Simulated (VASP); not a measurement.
# YMg3 in VASP: further runs

Aim: see how the results for YMg3 move with the level of theory and the settings. Levels: PBEsol, LDA, r2SCAN. Tasks: single point.

Everything below comes from runs of VASP 6.6.1. Logs are shortened: lines on timing, memory, paths and dates and some standing lists are left out, and cuts for length are marked.

## Step 1: The cell of the first run

Symmetry: C2, No. 5, monoclinic system. The conventional cell has a = 7.062 Å, b = 7.305 Å, c = 4.976 Å, α = 90.00°, β = 134.40°, γ = 90.00°. Within 4.0 Å of Y (site symmetry 2) lie 14 Mg at 3.07 to 3.73 Å. Within 4.0 Å of Mg (site symmetry 2) lie 4 Y at 3.07 to 3.13 Å and 10 Mg at 3.09 to 3.69 Å. Within 4.0 Å of Mg (site symmetry 2) lie 8 Mg at 3.06 to 3.14 Å and 6 Y at 3.53 to 3.73 Å. Within 4.0 Å of Mg (site symmetry 2) lie 10 Mg at 3.06 to 3.69 Å and 4 Y at 3.07 to 3.13 Å.

## Step 2: Single point, PBEsol (strained and its atoms moved)

The input, INCAR:

```
PREC     = Accurate       # precision mode
ENCUT    = 520            # plane-wave cutoff, eV
EDIFF    = 1E-7           # SCF threshold, eV
ISMEAR   = 0              # smearing method
SIGMA    = 0.1            # smearing width, eV
LREAL    = False          # projectors in reciprocal space
LASPH    = True           # aspherical terms in the spheres
NELM     = 100            # most SCF steps
ALGO     = Normal         # electronic algorithm
ISIF     = 2              # what is computed and relaxed
LWAVE    = False          # write WAVECAR
LCHARG   = False          # write CHGCAR
GGA      = PS             # functional
NBANDS   = 16             # bands
```

The input, KPOINTS:

```
Automatic mesh
0
Gamma
  10 10 10
```

The input, POSCAR:

```
YMg3
1.0
   -0.0244535432      3.6526658982      3.5307631604
    3.5311281386      0.0000000000      3.5063096172
    3.5555816819      3.6526658982     -0.0244535432
Y Mg
1 3
Direct
   -0.0060825863      0.0060825863     -0.0060825863
    0.2534044421      0.2465955579      0.2534044421
    0.5041129347      0.4958870653      0.5041129347
    0.7485652095      0.7514347905      0.7485652095
```

Potentials or basis: VASP PAW PBE potentials, release 64 (Y_sv, Mg).

Run with:

```console
$ cat potpaw_PBE.64/Y_sv/POTCAR potpaw_PBE.64/Mg/POTCAR > POTCAR
$ mpirun -np 1 vasp_std > vasp.out
```

OUTCAR:

```text
PREC = Accurate
   ENCUT = 520
   EDIFF = 1E-7
   ISMEAR = 0
   LREAL = False
   LASPH = True
   NELM = 100
   ISIF = 2
   GGA = PS

 ion  position               nearest neighbor table
   1  0.994  0.006  0.994-   4 3.07   4 3.07   2 3.07   2 3.07   2 3.13   2 3.13   4 3.13   4 3.13
                             3 3.53   3 3.53   3 3.56   3 3.56   3 3.58   3 3.73
   2  0.253  0.247  0.253-   1 3.07   1 3.07   3 3.09   3 3.09   3 3.11   3 3.11   1 3.13   1 3.13
                             4 3.53   4 3.53   4 3.56   4 3.56   4 3.62
   3  0.504  0.496  0.504-   4 3.06   4 3.06   2 3.09   2 3.09   2 3.11   2 3.11   4 3.14   4 3.14
                             1 3.53   1 3.53   1 3.56   1 3.56   1 3.58   1 3.73
   4  0.749  0.751  0.749-   3 3.06   3 3.06   1 3.07   1 3.07   1 3.13   1 3.13   3 3.14   3 3.14
                             2 3.53   2 3.53   2 3.56   2 3.56   2 3.62

  LATTYP: Found a base centered monoclinic cell.
 ALAT       =     7.0616956804
 B/A-ratio  =     1.0345010784
 C/A-ratio  =     0.7046821514
 COS(beta)  =    -0.6996773491

  Lattice vectors:

 A1 = (   0.0244535432,  -3.6526658982,  -3.5307631604)
 A2 = (   0.0244535433,   3.6526658982,  -3.5307631604)
 A3 = (   3.5311281386,   0.0000000000,   3.5063096172)

Analysis of symmetry for initial positions (statically):
=====================================================================
 Subroutine PRICEL returns:
 Original cell was already a primitive cell.

 Routine SETGRP: Setting up the symmetry group for a
 base centered monoclinic supercell.

 Subroutine GETGRP returns: Found  2 space group operations
 (whereof  2 operations were pure point group operations)
 out of a pool of  4 trial point group operations.

The static configuration has the point symmetry C_2 .

Analysis of symmetry for dynamics (positions and initial velocities):
=====================================================================
 Subroutine PRICEL returns:
 Original cell was already a primitive cell.

 Routine SETGRP: Setting up the symmetry group for a
 base centered monoclinic supercell.

 Subroutine GETGRP returns: Found  2 space group operations
 (whereof  2 operations were pure point group operations)
 out of a pool of  4 trial point group operations.

The dynamic configuration has the point symmetry C_2 .

 Subroutine INISYM returns: Found  2 space group operations
 (whereof  2 operations are pure point group operations),
 and found     1 'primitive' translations

----------------------------------------------------------------------------------------

                                     Primitive cell

  volume of cell :      91.7062

  direct lattice vectors                    reciprocal lattice vectors
    -0.024453543  3.652665898  3.530763160    -0.139656678  0.136886322  0.140645202
     3.531128139  0.000000000  3.506309617     0.141604652 -0.136886322  0.142593177
     3.555581682  3.652665898 -0.024453543     0.139656678  0.136886322 -0.140645202

  length of vectors
     5.080241592  4.976250904  5.097521676     0.240879484  0.243151304  0.240879484

  position of ions in fractional coordinates (direct lattice)
     0.993917414  0.006082586  0.993917414
     0.253404442  0.246595558  0.253404442
     0.504112935  0.495887065  0.504112935
     0.748565210  0.751434790  0.748565210

  ion indices of the primitive-cell ions
   primitive index   ion index
                 1           1
                 2           2
                 3           3
                 4           4

----------------------------------------------------------------------------------------

 KPOINTS: Automatic mesh

Automatic generation of k-mesh.
 Grid dimensions read from file:
 generate k-points for:   10   10   10

 Generating k-lattice:

  Cartesian coordinates                     Fractional coordinates (reciprocal lattice)
    -0.013965668  0.013688632  0.014064520     0.100000000 -0.000000000 -0.000000000
     0.014160465 -0.013688632  0.014259318    -0.000000000  0.100000000 -0.000000000
     0.013965668  0.013688632 -0.014064520     0.000000000  0.000000000  0.100000000

  Length of vectors
     0.024087948  0.024315130  0.024087948

  Shift w.r.t. Gamma in fractional coordinates (k-lattice)
     0.000000000  0.000000000  0.000000000

 Subroutine IBZKPT returns following result:
 ===========================================

 Found    282 irreducible k-points:

 Following reciprocal coordinates:
            Coordinates               Weight
  0.000000  0.000000  0.000000      1.000000
  0.100000  0.000000 -0.000000      4.000000
  0.200000  0.000000 -0.000000      4.000000
  0.300000  0.000000 -0.000000      4.000000
  0.400000  0.000000  0.000000      4.000000
  0.500000  0.000000  0.000000      2.000000
[... 16 lines left out ...]
 -0.400000  0.200000 -0.000000      4.000000
 -0.300000  0.200000  0.000000      4.000000
 [... further k-points ...]
   k-points           NKPTS =    282   k-points in BZ     NKDIM =    282   number of bands    NBANDS=     16
   number of dos      NEDOS =    301   number of ions     NIONS =      4
   total plane-waves  NPLWV =  64000
   dimension x,y,z NGX =    40 NGY =   40 NGZ =   40
   dimension x,y,z NGXF=    80 NGYF=   80 NGZF=   80
   ions per type =               1   3
   NGX,Y,Z   is equivalent  to a cutoff of  13.09, 13.36, 13.05 a.u.
   NGXF,Y,Z  is equivalent  to a cutoff of  26.18, 26.73, 26.09 a.u.
 SYSTEM =  unknown system
   PREC   = accura    normal or accurate (medium, high low for compatibility)
   ISTART =      0    job   : 0-new  1-cont  2-samecut
   ICHARG =      2    charge: 1-file 2-atom 10-const
   ISPIN  =      1    spin polarized calculation?
   LNONCOLLINEAR =      F non collinear calculations
   LSORBIT =      F    spin-orbit coupling
   LASPH  =      T    aspherical Exc in radial PAW
   ENCUT  =  520.0 eV  38.22 Ry    6.18 a.u.   9.45  9.25  9.48*2*pi/ulx,y,z
   NELM   =    100;   NELMIN=  2; NELMDL= -5     # of ELM steps
   EDIFF  = 0.1E-06   stopping-criterion for ELM
   LREAL  =      F    real-space projection
   EDIFFG = 0.1E-05   stopping-criterion for IOM
   NSW    =      0    number of steps for IOM
   IBRION =     -1    ionic relax: 0-MD 1-quasi-New 2-CG
   NFREE  =      0    steps in history (QN), initial steepest desc. (CG)
   ISIF   =      2    stress and relaxation
   ISYM   =      2    0-nonsym 1-usesym 2-fastsym
   POTIM  = 0.5000    time-step for ionic-motion
   TEBEG  =    0.0;   TEEND  =   0.0 temperature during run
   PSTRESS=    0.0 pullay stress
   NELECT =      17.0000    total number of electrons
   NUPDOWN=      -1.0000    fix difference up-down
   EMIN   =  10.00;   EMAX   =-10.00  energy-range for DOS
   EFERMI =   0.00;   METHOD = LEGACY
   ISMEAR =     0;   SIGMA  =   0.10  broadening in eV -4-tet -1-fermi 0-gaus
   EFERMI_NEDOS =   21; number of points for ismear=-14 and -15
   IALGO  =     38    algorithm
   IMIX   =      4    mixing-type and parameters
     AMIX     =   0.40;   BMIX     =  1.00
     AMIX_MAG =   1.60;   BMIX_MAG =  1.00
  volume/ion in A,a.u.               =      22.93       154.72
  Fermi-wavevector in a.u.,A,eV,Ry     =   0.933451  1.763967 11.855181  0.871331
  Thomas-Fermi vector in A             =   2.060154
   LORBIT       =      0    0 simple, 1 ext, 2 COOP (PROOUT), +10 PAW based schemes
   GGA     = PS    functional components
   LHFCALC =     F    Hartree Fock is set to
   AEXX    =    0.0000 exact exchange contribution
   IVDW    =     0    specifies the selected vdW correction
   LEPSILON=     F    determine dielectric tensor
   LRPA    =     F    only Hartree local field effects (RPA)
 non-spin polarized calculation
 Gauss-broadening in eV      SIGMA  =   0.10
  energy-cutoff  :      520.00
  volume of cell :       91.71
 maximum number of plane-waves:      2498
 NGX is ok and might be reduce to    40
   NGX = 19   NGY = 19   NGZ = 19

 number of electron      17.0000001 magnetization

 Free energy of the ion-electron system (eV)
  ---------------------------------------------------
  ext. energy  EPLUGINS =         0.00000000
  ---------------------------------------------------
  free energy    TOTEN  =       -12.31820024 eV

  energy without entropy =      -12.30626252  energy(sigma->0) =      -12.31223138

 E-fermi :   3.1144     XC(G=0):  -9.2136

 val. band max:        3.1126471581   @ k =  -0.4000   0.1000   0.4000
 cond. band min:       3.1182103395   @ k =   0.0000  -0.4000   0.2000
 fundamental gap:      0.0055631814
 Fermi energy:         3.1144345673

 k-point     1 :       0.0000    0.0000    0.0000
  band No.  band energies     occupation
      1     -39.5917      2.00000
      2     -19.6579      2.00000
      3     -19.6472      2.00000
      4     -19.6426      2.00000
      5      -3.3964      2.00000
      6       2.3978      2.00000
[... 8 lines left out ...]
     15       8.0652      0.00000
     16       8.1497      0.00000

 k-point     2 :       0.1000    0.0000   -0.0000
  band No.  band energies     occupation
      1     -39.5917      2.00000
      2     -19.6588      2.00000
      3     -19.6484      2.00000
      4     -19.6429      2.00000
      5      -3.2975      2.00000
      6       2.1191      2.00000
[... 8 lines left out ...]
     15       7.6791      0.00000
     16       8.1791      0.00000

 k-point     3 :       0.2000    0.0000   -0.0000
  band No.  band energies     occupation
      1     -39.5915      2.00000
      2     -19.6614      2.00000
      3     -19.6512      2.00000
      4     -19.6436      2.00000
      5      -3.0052      2.00000
      6       1.4377      2.00000
[... 8 lines left out ...]
     15       7.3050      0.00000
     16       7.7427      0.00000

 k-point     4 :       0.3000    0.0000   -0.0000
  band No.  band energies     occupation
      1     -39.5914      2.00000
      2     -19.6656      2.00000
      3     -19.6537      2.00000
      4     -19.6444      2.00000
      5      -2.5326      2.00000
      6       0.5932      2.00000
[... 8 lines left out ...]
     15       7.8163      0.00000
     16       8.0109      0.00000
[... 324 lines left out ...]
 k-point    22 :       0.5000    0.2000    0.0000
  band No.  band energies     occupation
      1     -39.5911      2.00000
      2     -19.6684      2.00000
      3     -19.6575      2.00000
      4     -19.6495      2.00000
      5      -1.3276      2.00000
      6      -0.3329      2.00000
[... 8 lines left out ...]
     15       8.4255      0.00000
     16       8.6552      0.00000

 k-point    23 :      -0.4000    0.2000   -0.0000
  band No.  band energies     occupation
      1     -39.5911      2.00000
      2     -19.6693      2.00000
      3     -19.6566      2.00000
      4     -19.6498      2.00000
      5      -1.1267      2.00000
      6      -0.5490      2.00000
[... 8 lines left out ...]
     15       8.3969      0.00000
     16       8.8148      0.00000

 k-point    24 :      -0.3000    0.2000    0.0000
  band No.  band energies     occupation
      1     -39.5912      2.00000
      2     -19.6683      2.00000
      3     -19.6546      2.00000
      4     -19.6494      2.00000
      5      -1.8212      2.00000
      6       0.2840      2.00000
[... 8 lines left out ...]
     15       7.7523      0.00000
     16       8.8325      0.00000

 [... further k-points ...]
[... 5 lines left out ...]
  --------------------------------------------------------------------------------------
  -------------------------------------------------------------------------------------
  Total        1.1869090      0.8040765      1.3179071      0.0000000      0.0000000      0.3207419
  in kB       20.7362159     14.0478365     23.0248535      0.0000000      0.0000000      5.6036086
  external PRESSURE =      19.2696353 kB  Pullay stress =       0.0000000 kB

 VOLUME and BASIS-vectors are now :
 -----------------------------------------------------------------------------
  energy-cutoff  :      520.00
  volume of cell :       91.71
      direct lattice vectors                 reciprocal lattice vectors
    -0.024453543  3.652665898  3.530763160    -0.139656678  0.136886322  0.140645202
     3.531128139  0.000000000  3.506309617     0.141604652 -0.136886322  0.142593177
     3.555581682  3.652665898 -0.024453543     0.139656678  0.136886322 -0.140645202

 POSITION                                       TOTAL-FORCE (eV/Angst)
 -----------------------------------------------------------------------------------
      3.53113      7.26090      3.50631         0.000000      0.342548      0.000000
      1.76556      1.85120      1.75315        -0.000000     -0.152529     -0.000000
      3.53113      3.68271      3.50631        -0.000000     -0.104294      0.000000
      5.29669      5.46852      5.25946        -0.000000     -0.085725      0.000000
 -----------------------------------------------------------------------------------
    total drift:                               -0.000000     -0.000009     -0.000000

  FREE ENERGIE OF THE ION-ELECTRON SYSTEM (eV)
  ---------------------------------------------------
  free  energy   TOTEN  =       -12.3182002390 eV

  energy  without entropy=      -12.3062625172  energy(sigma->0) =      -12.31223138
```

It took 5.2 min on 1 thread of Intel Xeon Platinum 8488C (Sapphire Rapids), shared host; peak memory 0.62 GiB.

What came out:

```yaml
Free_energy: -12.3182 eV
Pressure: 1.9 GPa
Largest_force: 0.343 eV/Å
Band_gap_on_the_k_mesh: zero (an odd number of electrons rules out a gap without spin polarisation)
```

Forces in eV/Å, atoms in the order of the input:
```
Y    0.000  0.343  0.000
Mg   0.000 -0.153  0.000
Mg   0.000 -0.104  0.000
Mg   0.000 -0.086  0.000
```

Caveat: the cell differs from its parent crystal (strained and its atoms moved); the PAW data sets were made with another functional, which shifts forces and pressure a little.

## Step 3: Single point, LDA (strained)

The input, INCAR:

```
SYSTEM = YMg3
  PREC = Accurate
  ENCUT = 520
  EDIFF = 1E-7
  ISMEAR = 0
  SIGMA = 0.1
  LREAL = .FALSE.
  LASPH = .TRUE.
  NELM = 100
  ALGO = Normal
  ISIF = 2
  LWAVE = .FALSE.
  LCHARG = .FALSE.
  NBANDS = 16
```

The input, KPOINTS:

```
regular mesh
0
G
  10 10 10
  0 0 0
```

The input, POSCAR:

```
YMg3
1.0
    0.0000000000      3.5407270668      3.5407270668
    3.5407270668      0.0000000000      3.5407270668
    3.5407270668      3.5407270668      0.0000000000
Y Mg
1 3
Direct
    0.0000000000      0.0000000000      0.0000000000
    0.2500000000      0.2500000000      0.2500000000
    0.5000000000      0.5000000000      0.5000000000
    0.7500000000      0.7500000000      0.7500000000
```

Potentials or basis: VASP PAW LDA potentials, release 64 (Y_sv, Mg).

Run with:

```console
$ cat potpaw_LDA.64/Y_sv/POTCAR potpaw_LDA.64/Mg/POTCAR > POTCAR
$ mpirun -np 1 vasp_std > vasp.out
```

Run time: 68 s. Hardware: 1 thread of Intel Xeon Platinum 8488C (Sapphire Rapids), shared host; peak memory 0.25 GiB.

Results (log left out):

```
Free energy            : -12.8958 eV
Pressure               : 1.2 GPa
Band gap on the k mesh : zero (an odd number of electrons rules out a gap without spin polarisation)
```

Levels at points of the mesh, in eV from the Fermi level:
```tsv
k point	band 6	band 7	band 8	band 9	band 10	band 11
(0.00, 0.00, 0.00)	-0.71	-0.71	-0.71	0.85	0.85	2.15
(0.50, 0.00, 0.00)	-4.21	-0.91	-0.91	1.09	1.59	1.59
(0.50, 0.50, 0.00)	-3.39	-2.19	-0.65	-0.65	0.11	1.75
```

Caveat: the cell differs from its parent crystal (strained).

(Part 1 of 2 ends here.)

The gap in the log of VASP goes by the Fermi energy; the results here count the filled bands.